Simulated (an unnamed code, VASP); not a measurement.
# Cross-check of InP between VASP and the unnamed code

Aim: how closely do two programs agree when they are given the same cell, functional and k mesh? Of the first pair: The structure shown is the start of the unnamed-code relaxation below; VASP solves that cell, so the two are compared at the walk's first step.

Method: plane waves, with VASP 6.6.1 beside it; r2SCAN, in the unnamed code.

### 1. Set-up

The structure is orthorhombic, space group Imm2 (No. 44). The conventional cell has a = 4.177 Å, b = 4.302 Å, c = 5.843 Å, α = 90.00°, β = 90.00°, γ = 90.00°. Nearest to P lie 4 In at 2.56 to 2.59 Å. Nearest to In lie 4 P at 2.56 to 2.59 Å. Farther neighbours are not listed.

### 2. The unnamed code: relaxation, r2SCAN

The unnamed code runs on its PAW soft_1 files.

The two programs are compared at the cell with which this relaxation starts, whose forces are those of its first step.

Input file input.yaml:

```yaml
crystal:
  lattice:
    - [0.0444465978, 2.9978337921, 2.9216235084]
    - [2.9978337921, 0.0444465978, 2.9216235084]
    - [3.0422803899, 3.0422803899, 0.0]
  atoms:
    - { symbol: P, position: [0.7516433945, 0.7516433945, 0.7483566055] }
    - { symbol: In, position: [-0.0016433945, -0.0016433945, 0.0016433945] }
  conventional_axes: [[0, 0, 1], [1, -1, 0], [1, 1, -1]]
kpoints:
  mp_grid: { grid: [12, 12, 12] }
hamiltonian:
  xc: r2scan
  pseudopotentials: { kind: paw, paw: { folder: soft_1 } }
scf:
  occupations: { method: gaussian, width: 0.02 }
output:
  forces: true
  stress: true
  eigenvalues: true
relax:
  adjacent_minimum: "off"
  f_tol: 0.001
  max_steps: 60
  cell: { stress_tol: 0.01, fix: [a, angles] }
```

Started as:

```bash
$ dft run input.yaml --threads 4 --pin off --max-ram 10240MiB --backend cpu --events-out ev --progress --plain --runs-dir out
```

Numbers of over 12 decimals in the logs are rounded to 6 here.

What it wrote:

```text
Engine: dft, aarch64-unknown-linux-gnu
Pseudopotentials: kind: paw
Pseudopotential: P, paw, valence charge 5, recommended cutoff 500 eV (meta_gga), soft_1/P.paw
Pseudopotential: In, paw, valence charge 13, recommended cutoff 500 eV (meta_gga), soft_1/In.paw
Functional definition: r2SCAN
  parameter k0 = 0.174
  parameter k1 = 0.065
  parameter a1 = 4.9479
  exchange = r2scan_x(k0 = k0, k1 = k1, a1 = a1)
  correlation = r2scan_c
Crystal: 2 atoms, lattice volume = 52.502 Å³
Basis set: ecut = 500 eV, 1331 PW (Γ), exchange–correlation on 128×128×128 points (64 copies of the dense FFT grid, shifted against one another)
Bands: 13, of which v1, the nominal top of the filled ones, is band 9 counted from 1 (8 counted from 0)
Symmetry: 4 space group operations
Space group: Imm2 (ITA 44), of the structure as read, at distance tolerance 3.7e-5 Å
k-points: 280 of 1728 (time reversal used)
Non-local potential: P, projectors of the file, l = 0: 2, l = 1: 2, l = 2: 1
Non-local potential: In, projectors of the file, l = 0: 2, l = 1: 2, l = 2: 2, l = 3: 1
PAW form: soft (Blöchl's): semilocal exchange-correlation on the pseudo side does not see the compensation charge
PAW frozen core: P, regenerated for the run's functional (the file was generated under x = pbe(κ = 0.804, μ = 0.219515), c = pbe(β = 0.066725))
PAW frozen core: In, regenerated for the run's functional (the file was generated under x = pbe(κ = 0.804, μ = 0.219515), c = pbe(β = 0.066725))
PAW one-centre angular grid: P, 302 points (default); XC on 160 Gauss nodes
PAW one-centre angular grid: In, 590 points (default); XC on 160 Gauss nodes
Initial density: superposition of atomic densities (chi_scale 0.1, normalization cell, long waves kept (reshape's long-wave potential 0.00 eV rms))
Initial wavefunctions: pseudopotential atomic-orbital guess
Functional: x = r2scan, c = r2scan; τ floored in thin density (d = 2e-4 eV/Å³)
SCF iter   1: F=—  HF=-6371.868120 eV  |F-HF|=—  |Δ(HF+E_count)|=         —  Δρ=3.44e-2  dr2=7.83e-1  dr2_τ=2.09e-2  ethr=3.10e-3  ⟨swp⟩=6.6  Hψ=25785  notcnv=0
preconditioner: auto → none  [insulator: Δε(μ)=0.953 eV  Ē_g=15.149 eV  σ=0.020 eV  W_gap=1.00  n_scr=14 (ndim 8)  ℏωp=21.7 eV  f_vac=0.000  D(μ)=0.00/eV (n_scr^D=0)  ε∞_Penn≈3.1]
SCF iter   2: F=—  HF=-6371.773409 eV  |F-HF|=—  |Δ(HF+E_count)|=   9.47e-2  Δρ=1.62e-2  dr2=8.61e-2  dr2_τ=2.01e-3  ethr=3.10e-3  ⟨swp⟩=2.9  Hψ=7990  notcnv=0
SCF iter   3: F=—  HF=-6371.787230 eV  |F-HF|=—  |Δ(HF+E_count)|=   1.38e-2  Δρ=6.03e-3  dr2=1.44e-2  dr2_τ=4.91e-4  ethr=4.78e-4  ⟨swp⟩=2.7  Hψ=5875  notcnv=0
SCF iter   4: F=—  HF=-6371.788745 eV  |F-HF|=—  |Δ(HF+E_count)|=   1.52e-3  Δρ=8.84e-4  dr2=3.45e-4  dr2_τ=1.14e-5  ethr=8.00e-5  ⟨swp⟩=3.1  Hψ=7323  notcnv=0
SCF iter   5: F=—  HF=-6371.788639 eV  |F-HF|=—  |Δ(HF+E_count)|=   1.06e-4  Δρ=1.68e-4  dr2=6.06e-6  dr2_τ=4.17e-7  ethr=1.92e-6  ⟨swp⟩=2.0  Hψ=6303  notcnv=0
SCF iter   6: F=—  HF=-6371.788643 eV  |F-HF|=—  |Δ(HF+E_count)|=   3.90e-6  Δρ=2.63e-5  dr2=4.81e-7  dr2_τ=1.31e-8  ethr=3.37e-8  ⟨swp⟩=3.0  Hψ=6919  notcnv=0
SCF iter   7: F=-6371.788643 eV  HF=-6371.788643 eV  |F-HF|=5.71e-10  |Δ(HF+E_count)|=   5.89e-8  Δρ=6.28e-6  dr2=2.82e-8  dr2_τ=4.46e-10  ethr=5.56e-10  ⟨swp⟩=7.8  Hψ=19972  notcnv=0
SCF 1 converged in 7 iterations: F = -6371.788643 eV  dr2 = 2.82e-8
  greatest PAW one-centre occupation: 0.981 electrons in one spin orbital (limit 2), on the In atom at site 1 (counted from 0), in its partial waves of l = 2
relax step   1: F+E_penalty+E_count = -6371.78864322 eV  Δ(F+E_penalty+E_count) = +0.000e0 eV  max|allowed force component| = 6.340e-2 eV/Å  Δτ_max = 0.0000 Å  P = -1.201 GPa  Ω = 52.502 Å³  fix = [a, alpha, beta, gamma]  reactions: a -3.051 GPa  (7 SCF iters, dr2 threshold 1.00e-7 eV, accepted)
[...]
relax step   2: F+E_penalty+E_count = -6371.78936763 eV  Δ(F+E_penalty+E_count) = -7.244e-4 eV  max|allowed force component| = 1.227e-2 eV/Å  Δτ_max = 0.0061 Å  P = -0.790 GPa  Ω = 52.138 Å³  energy of the carried Pulay correction = +1.919e-5 eV  fix = [a, alpha, beta, gamma]  reactions: a -2.544 GPa  (5 SCF iters, dr2 threshold 2.00e-7 eV, accepted)
[...]
relax step   3: F+E_penalty+E_count = -6371.78941068 eV  Δ(F+E_penalty+E_count) = -4.305e-5 eV  max|allowed force component| = 5.575e-4 eV/Å  Δτ_max = 0.0015 Å  P = -0.869 GPa  Ω = 52.204 Å³  energy of the carried Pulay correction = +1.572e-5 eV  fix = [a, alpha, beta, gamma]  reactions: a -2.607 GPa  (4 SCF iters, dr2 threshold 3.81e-8 eV, accepted)
[...]
relax step   4: F+E_penalty+E_count = -6371.78939547 eV  Δ(F+E_penalty+E_count) = +1.521e-5 eV  max|allowed force component| = 5.147e-4 eV/Å  Δτ_max = 0.0000 Å  P = -0.869 GPa  Ω = 52.204 Å³  fix = [a, alpha, beta, gamma]  reactions: a -2.607 GPa  stress off target by 6.10e-3 GPa on what of the cell is left free  SCF on the basis re-selected at this cell (its energy is not comparable with the rows above)  (6 SCF iters)
basis re-selected at this cell: Δ(F+E_penalty+E_count) = +1.521e-5 eV, ΔP = -0.000 GPa vs the last step (what re-selecting the basis moved, of the pressure what is left beyond the Pulay correction that the steps carried, after the strain that the cell walked since its last selection, with what the two solves' SCF thresholds leave and, on support functions, any second-order correction that the steps lacked; it is no m [...]
SCF converged after 6 iterations
Free energy (F): -6371.789395 eV
Harris-Foulkes:  -6371.789395 eV  (|F-HF|=1.82e-12)
Internal energy: -6371.789395 eV  (E = F + TS)
E sigma→0 (E₀):  -6371.789395 eV
Fermi energy:    6.902175 eV
--- Per-component energies (eV) ---
  E_band       = -67.639503
  E_kinetic    = 286.295831
  E_local      = -1353.747952  (includes V_loc(G=0)·N_el)
  E_nonlocal   = 359.154303
  E_hartree    = 543.357202
  E_xc         = -198.935835
  E_vxc        = -158.893036  (∫ρ·V_xc dr)
  E_paw        = -4802.685950  (= ΣΔE_a)
  E_vpaw       = -296.510652  (= ΣTr[D̂ρ^β])
  E_aug_tail   = -0.000081  (compensation charges beyond the density's cutoff)
  E_vtau       = 9.347677  (kinetic-family band-sum trace: ∫τ·v_τ [+ j·A + Jᵃ·Aᵃ] dr)
  E_ewald      = -1206.101621
  E_core_change = 0.874707  (= ΣΔE_core)
  E_smearing   = -0.000000  (= −TS)
  E_closure    = 0.000000  (closes the sum)
  Σ components = -6371.789395   (vs F -6371.789395, Δ=0.00e0)
--- Forces (eV/Å), atoms counted from 1 ---
  atom   1  P     -0.00000000     0.00000000    -0.00051564
  atom   2  In     0.00000000    -0.00000000     0.00051386
  max |Σ_I F_I| component: 1.77e-6 eV/Å
--- Stress (GPa, compression-positive) ---
       -1.300518      -1.306617      -0.000000
       -1.306617      -1.300518      -0.000000
       -0.000000      -0.000000      -0.006080
  P = ⅓ Tr σ = -0.8690 GPa (-8.690 kbar)
--- Band table (eV; the first three rows and the last of 280) ---
  k-point 0: bands = [... 5 lower, -5.3496, 6.2628, 6.4355, 6.4810, 7.3234, 10.6963, 10.8078, 10.9998]
  k-point 1: bands = [... 5 lower, -5.2722, 5.4501, 6.3434, 6.3486, 7.9734, 10.7447, 10.9296, 11.1194]
  k-point 2: bands = [... 5 lower, -5.0471, 4.1736, 6.1327, 6.1507, 8.4912, 11.0065, 11.3519, 11.3828]
  k-point 279: bands = [... 5 lower, -2.9654, 0.8107, 3.8511, 4.1449, 8.2384, 8.8480, 16.2290, 16.3619]
--- Relaxed structure (3 steps of the walk, 3 accepted, 1 SCFs on fresh bases) ---
  F+E_penalty+E_count = -6371.78939547 eV   max|allowed force component| = 5.147e-4 eV/Å   (the final SCF, on the basis selected at the relaxed cell)
  cell:  # Å, volume = 52.2039 Å³
    - [0.044389, 2.997891, 2.904934]
    - [2.997891, 0.044389, 2.904934]
    - [3.0422803899, 3.0422803899, 1.3207898456230441e-18]
  atoms:
    - { symbol: P, position: [0.752439, 0.752439, 0.747561] }
    - { symbol: In, position: [-0.0024388, -0.0024388, 0.0024388] }
```

It took 92 s on 4 threads of Arm Neoverse N1, shared host; peak memory 0.75 GiB.

### 3. VASP: single point, r2SCAN, start cell, pair 1

The same cell, functional, mesh and smearing now go to VASP, with its own data sets.

Lines of VASP's logs that name or quote its potential files are left out.

Input file INCAR:

```
SYSTEM = InP
PREC = Accurate
ENCUT = 440
EDIFF = 1E-06
NELM = 120
ISMEAR = 0
SIGMA = 0.02
LREAL = .FALSE.
ALGO = Normal
METAGGA = R2SCAN
LASPH = .TRUE.
NBANDS = 15
LORBIT = 11
LWAVE = .FALSE.
LCHARG = .FALSE.
ISIF = 2
GGA_COMPAT = .FALSE.
EFERMI = MIDGAP
LMIXTAU = .TRUE.
KPAR = 2
```

Input file POSCAR:

```
InP
1.0
    0.0444470000      2.9978340000      2.9216240000
    2.9978340000      0.0444470000      2.9216240000
    3.0422800000      3.0422800000      0.0000000000
P In
1 1
Direct
    0.7516432642      0.7516432642      0.7483568175
    0.9983565647      0.9983565647      0.0016434358
```

Input file KPOINTS:

```
Automatic mesh
0
Gamma
12 12 12
0 0 0
```

PAW data sets: P and In_d (PBE family, release 64).

Started as:

```bash
$ mpirun -np 2 vasp_std
```

What it wrote:

```text
[banner, memory and clock lines left out]
running    2 mpi-ranks, on    1 nodes
 distrk:  each k-point on    1 cores,    2 groups
 distr:  one band on    1 cores,    1 groups

 POSCAR found type information on POSCAR P In
 POSCAR found :  2 types and       2 ions
|                                                                             |
|               ----> ADVICE to this user running VASP <----                  |
|                                                                             |
|     You enforced a specific xc type in the INCAR file but a different       |
|     [... a line on the potential file left out ...]
|     I HOPE YOU KNOW WHAT YOU ARE DOING!                                     |
|                                                                             |

 LDA part: xc-table for (None), standard interpolation
 POSCAR, INCAR and KPOINTS ok, starting setup
 FFT: planning ... GRIDC
 FFT: planning ... GRID_SOFT
 FFT: planning ... GRID
 WAVECAR not read
 entering main loop
       N       E                     dE             d eps       ncg     rms          rms(c)
DAV:   1     0.829548515327E+02    0.82955E+02   -0.78457E+03  8458   0.120E+03
DAV:   2    -0.283296943378E+02   -0.11128E+03   -0.10702E+03  9226   0.296E+02
DAV:   3    -0.356796443640E+02   -0.73500E+01   -0.73139E+01 10899   0.792E+01
DAV:   4    -0.358831303658E+02   -0.20349E+00   -0.20342E+00 10867   0.143E+01
DAV:   5    -0.358933508903E+02   -0.10221E-01   -0.10220E-01 12806   0.261E+00    0.702E+00
DAV:   6    -0.322683358270E+02    0.36250E+01   -0.21146E+00 10465   0.330E+01    0.386E+00
DAV:   7    -0.322643545567E+02    0.39813E-02   -0.64576E-01  9520   0.110E+01    0.223E+00
DAV:   8    -0.322127508293E+02    0.51604E-01   -0.34811E-01  8484   0.699E+00    0.129E+00
DAV:   9    -0.321637125919E+02    0.49038E-01   -0.20935E-01  8428   0.430E+00    0.598E-01
DAV:  10    -0.322001266160E+02   -0.36414E-01   -0.11594E-02  9184   0.101E+00    0.232E-01
DAV:  11    -0.322839628083E+02   -0.83836E-01   -0.52803E-02  8414   0.206E+00    0.199E-01
DAV:  12    -0.322715914954E+02    0.12371E-01   -0.91308E-03 10423   0.114E+00    0.790E-02
DAV:  13    -0.322841247872E+02   -0.12533E-01   -0.10120E-02  8505   0.105E+00    0.279E-02
DAV:  14    -0.322841614671E+02   -0.36680E-04   -0.25513E-04 11893   0.163E-01    0.194E-02
DAV:  15    -0.322841721712E+02   -0.10704E-04   -0.12491E-05  9028   0.278E-02    0.105E-02
DAV:  16    -0.322842518172E+02   -0.79646E-04   -0.76267E-05  8694   0.887E-02    0.538E-03
DAV:  17    -0.322842535266E+02   -0.17094E-05   -0.95214E-06  8883   0.306E-02    0.679E-03
DAV:  18    -0.322842571461E+02   -0.36195E-05   -0.10060E-06  8148   0.135E-02    0.670E-03
DAV:  19    -0.322842569321E+02    0.21401E-06   -0.35854E-07  6300   0.898E-03
   1 F= -.32284257E+02 E0= -.32284257E+02  d E =0.000000E+00
```

OUTCAR, selected parts (step 3):

```text
ion  position               nearest neighbor table
   1  0.752  0.752  0.748-   2 2.56   2 2.56   2 2.59   2 2.59
   2  0.998  0.998  0.002-   1 2.56   1 2.56   1 2.59   1 2.59

  LATTYP: Found a body centered orthorhombic cell.
 ALAT       =     4.1767199503
 B/A-ratio  =     1.0300986630
 C/A-ratio  =     1.3990040198

 Subroutine GETGRP returns: Found  4 space group operations
 (whereof  4 operations were pure point group operations)

The static configuration has the point symmetry C_2v.

 Found    280 irreducible k-points:

   k-points           NKPTS =    280   k-points in BZ     NKDIM =    280   number of bands    NBANDS=     15

   dimension x,y,z NGX =    30 NGY =   30 NGZ =   30
   dimension x,y,z NGXF=    60 NGYF=   60 NGZF=   60

   ENCUT  =  440.0 eV  32.34 Ry    5.69 a.u.   7.16  7.16  7.36*2*pi/ulx,y,z

   NELECT =      18.0000    total number of electrons

 k-points in reciprocal lattice and weights: Automatic mesh
   0.00000000  0.00000000  0.00000000       0.001
   0.08333333  0.00000000  0.00000000       0.002
   0.16666667  0.00000000  0.00000000       0.002
   0.25000000 -0.00000000  0.00000000       0.002
   0.33333333  0.00000000  0.00000000       0.002
   0.41666667 -0.00000000  0.00000000       0.002
   0.50000000 -0.00000000  0.00000000       0.001
   0.08333333  0.08333333  0.00000000       0.001
   0.16666667  0.08333333  0.00000000       0.002
[...]
0.25000000  0.25000000  0.50000000       0.001
  -0.25000000  0.25000000  0.50000000       0.001

 average (electrostatic) potential at core
       1 -86.1649       2-101.6438

 E-fermi :   5.0450

 k-point     1 :       0.0000    0.0000    0.0000
  band No.  band energies     occupation
    ...
      5      -9.8643      2.00000
      6      -7.1512      2.00000
      7       4.4504      2.00000
      8       4.5910      2.00000
      9       4.6270      2.00000
     10       5.4631      0.00000
     11       8.8563      0.00000
     12       8.9876      0.00000
     13       9.1822      0.00000
     14      13.4665      0.00000
    ...

 k-point     2 :       0.0833    0.0000    0.0000
  band No.  band energies     occupation
    ...
      5      -9.8643      2.00000
      6      -7.0701      2.00000
      7       3.7391      2.00000
      8       4.3602      2.00000
      9       4.5301      2.00000
     10       6.0751      0.00000
     11       8.9930      0.00000
     12       9.0773      0.00000
     13       9.2321      0.00000
     14      13.8330      0.00000
    ...

 k-point     3 :       0.1667    0.0000    0.0000
  band No.  band energies     occupation
    ...
      5      -9.8637      2.00000
      6      -6.8344      2.00000
      7       2.4749      2.00000
      8       4.1383      2.00000
      9       4.3183      2.00000
     10       6.5091      0.00000
     11       9.3021      0.00000
     12       9.4235      0.00000
     13       9.5189      0.00000
     14      13.3798      0.00000
    ...

  Total       -0.5324765     -0.5324765     -0.1773308     -0.4896481     -0.0000000     -0.0000000
  in kB      -16.2493952    -16.2493952     -5.4115390    -14.9424147     -0.0000009     -0.0000009
  external PRESSURE =     -12.6367765 kB  Pullay stress =       0.0000000 kB

  energy-cutoff  :      440.00
  volume of cell :       52.50
      direct lattice vectors                 reciprocal lattice vectors
     0.044447000  2.997834000  2.921624000    -0.169297149  0.169297149  0.171137696
     2.997834000  0.044447000  2.921624000     0.169297149 -0.169297149  0.171137696
     3.042280000  3.042280000  0.000000000     0.164350421  0.164350421 -0.171137752

 POSITION                                       TOTAL-FORCE (eV/Angst)
 -----------------------------------------------------------------------------------
      4.56342      4.56342      4.39204         0.000000      0.000000      0.060364
      3.04228      3.04228      5.83364        -0.000000     -0.000000     -0.060364
 -----------------------------------------------------------------------------------
    total drift:                               -0.000053     -0.000053     -0.000141

  FREE ENERGIE OF THE ION-ELECTRON SYSTEM (eV)
  ---------------------------------------------------
  free  energy   TOTEN  =       -32.2842569321 eV

  energy  without entropy=      -32.2842569321  energy(sigma->0) =      -32.28425693

 total charge
# of ion       s       p       d       tot
------------------------------------------
    1        1.020   1.492   0.000   2.512
    2        0.815   0.759   9.897  11.472
--------------------------------------------------
tot          1.836   2.251   9.897  13.983

[... 3 further parts left out ...]
```

The run ends at a pressure of -1.26 GPa, with forces up to 0.060 eV/Å.

### 4. Comparison

Known differences besides the potentials themselves: VASP keeps PBE cores, the unnamed code makes them for the functional; the cutoff is 500 eV in the unnamed code and 440 eV in VASP. Total energies have different zeros and are not compared.

Forces (eV/Å; atoms numbered as in POSCAR):

```
atom       unnamed x, y, z          VASP x, y, z
  P1   0.000, 0.000, 0.063   0.000, 0.000, 0.060
 In2  0.000, 0.000, -0.063  0.000, 0.000, -0.060
```

The forces differ by 1.8 meV/Å r.m.s., which is 5.0 % of the r.m.s. force of 0.035 eV/Å (both taken over all components).

### 5. The unnamed code: relaxation, r2SCAN

This run makes the geometry at which the two programs are then compared. The cell compared in this pair holds 52.20 Å³, against 52.50 Å³ for the pair before.

The structure compared here is the end of the unnamed-code relaxation.

This is the run of step 2 again, met here at its other cell.

### 6. VASP: single point, r2SCAN, cell relaxed in part, pair 2

The same cell, functional, mesh and smearing now go to VASP, with its own data sets.

Edit INCAR of step 3 so:

```diff
@@ -2,3 +2,3 @@
 PREC = Accurate
-ENCUT = 440
+ENCUT = 550
 EDIFF = 1E-06
```

Input file POSCAR:

```
InP
1.0
    0.0443894673      2.9978909226      2.9049340302
    2.9978909226      0.0443894673      2.9049340302
    3.0422803899      3.0422803899      0.0000000000
P In
1 1
Direct
    0.7524387968      0.7524387968      0.7475612032
    0.9975612032      0.9975612032      0.0024387968
```

KPOINTS is that of step 3.

Started as:

```bash
$ mpirun -np 2 vasp_std
```

What it wrote:

```text
[banner, memory and clock lines left out]
running    2 mpi-ranks, on    1 nodes
[...]
[... a notice as in an earlier step ...]

 LDA part: xc-table for (None), standard interpolation
 POSCAR, INCAR and KPOINTS ok, starting setup
[...]
entering main loop
       N       E                     dE             d eps       ncg     rms          rms(c)
DAV:   1     0.907224041217E+02    0.90722E+02   -0.89179E+03  8442   0.140E+03
DAV:   2    -0.276850380454E+02   -0.11841E+03   -0.11373E+03  9240   0.324E+02
DAV:   3    -0.356583159192E+02   -0.79733E+01   -0.79248E+01 10682   0.832E+01
DAV:   4    -0.358863250598E+02   -0.22801E+00   -0.22790E+00 11180   0.149E+01
[...]
DAV:  17    -0.322861522835E+02   -0.11411E-04   -0.17048E-05  8575   0.433E-02    0.972E-03
DAV:  18    -0.322861557674E+02   -0.34839E-05   -0.11039E-06  8575   0.181E-02    0.748E-03
DAV:  19    -0.322861555894E+02    0.17806E-06   -0.35413E-07  5719   0.903E-03
   1 F= -.32286156E+02 E0= -.32286156E+02  d E =0.000000E+00
```

OUTCAR, selected parts (step 6):

```text
  Total       -0.4585637     -0.4585637     -0.0330465     -0.4282823      0.0000000      0.0000000
  in kB      -14.0736753    -14.0736753     -1.0142233    -13.1443171      0.0000000      0.0000000
  external PRESSURE =      -9.7205247 kB  Pullay stress =       0.0000000 kB

 POSITION                                       TOTAL-FORCE (eV/Angst)
 -----------------------------------------------------------------------------------
      4.56342      4.56342      4.37157         0.000000      0.000000     -0.003273
      3.04228      3.04228      5.79570        -0.000000     -0.000000      0.003273
 -----------------------------------------------------------------------------------
    total drift:                               -0.000010     -0.000010      0.000072

  FREE ENERGIE OF THE ION-ELECTRON SYSTEM (eV)
  ---------------------------------------------------
  free  energy   TOTEN  =       -32.2861555894 eV

  energy  without entropy=      -32.2861555894  energy(sigma->0) =      -32.28615559

[... 1 part as in an earlier step ...]

[... 2 further parts left out ...]
[key lines of the parts left out:]
E-fermi :   5.1288
```

The run ends at a pressure of -0.97 GPa, with forces up to 0.0033 eV/Å.

(Continued in part 2 of 2.)

[Lines on the potential files, build, host, timing and source positions are cut from VASP's logs without a mark.]

[Logs are printed without paths, hosts, clocks, repeated set-up lines and the standing remarks that a program may print on its own settings, such as how far it seeks lower states.]

[Hosts, paths, dates, database ids (printed as entryN), source tags and the programs' standing remarks are cut or masked in the printed files.]

[VASP runs that did not converge can be left out without a line of their own.]
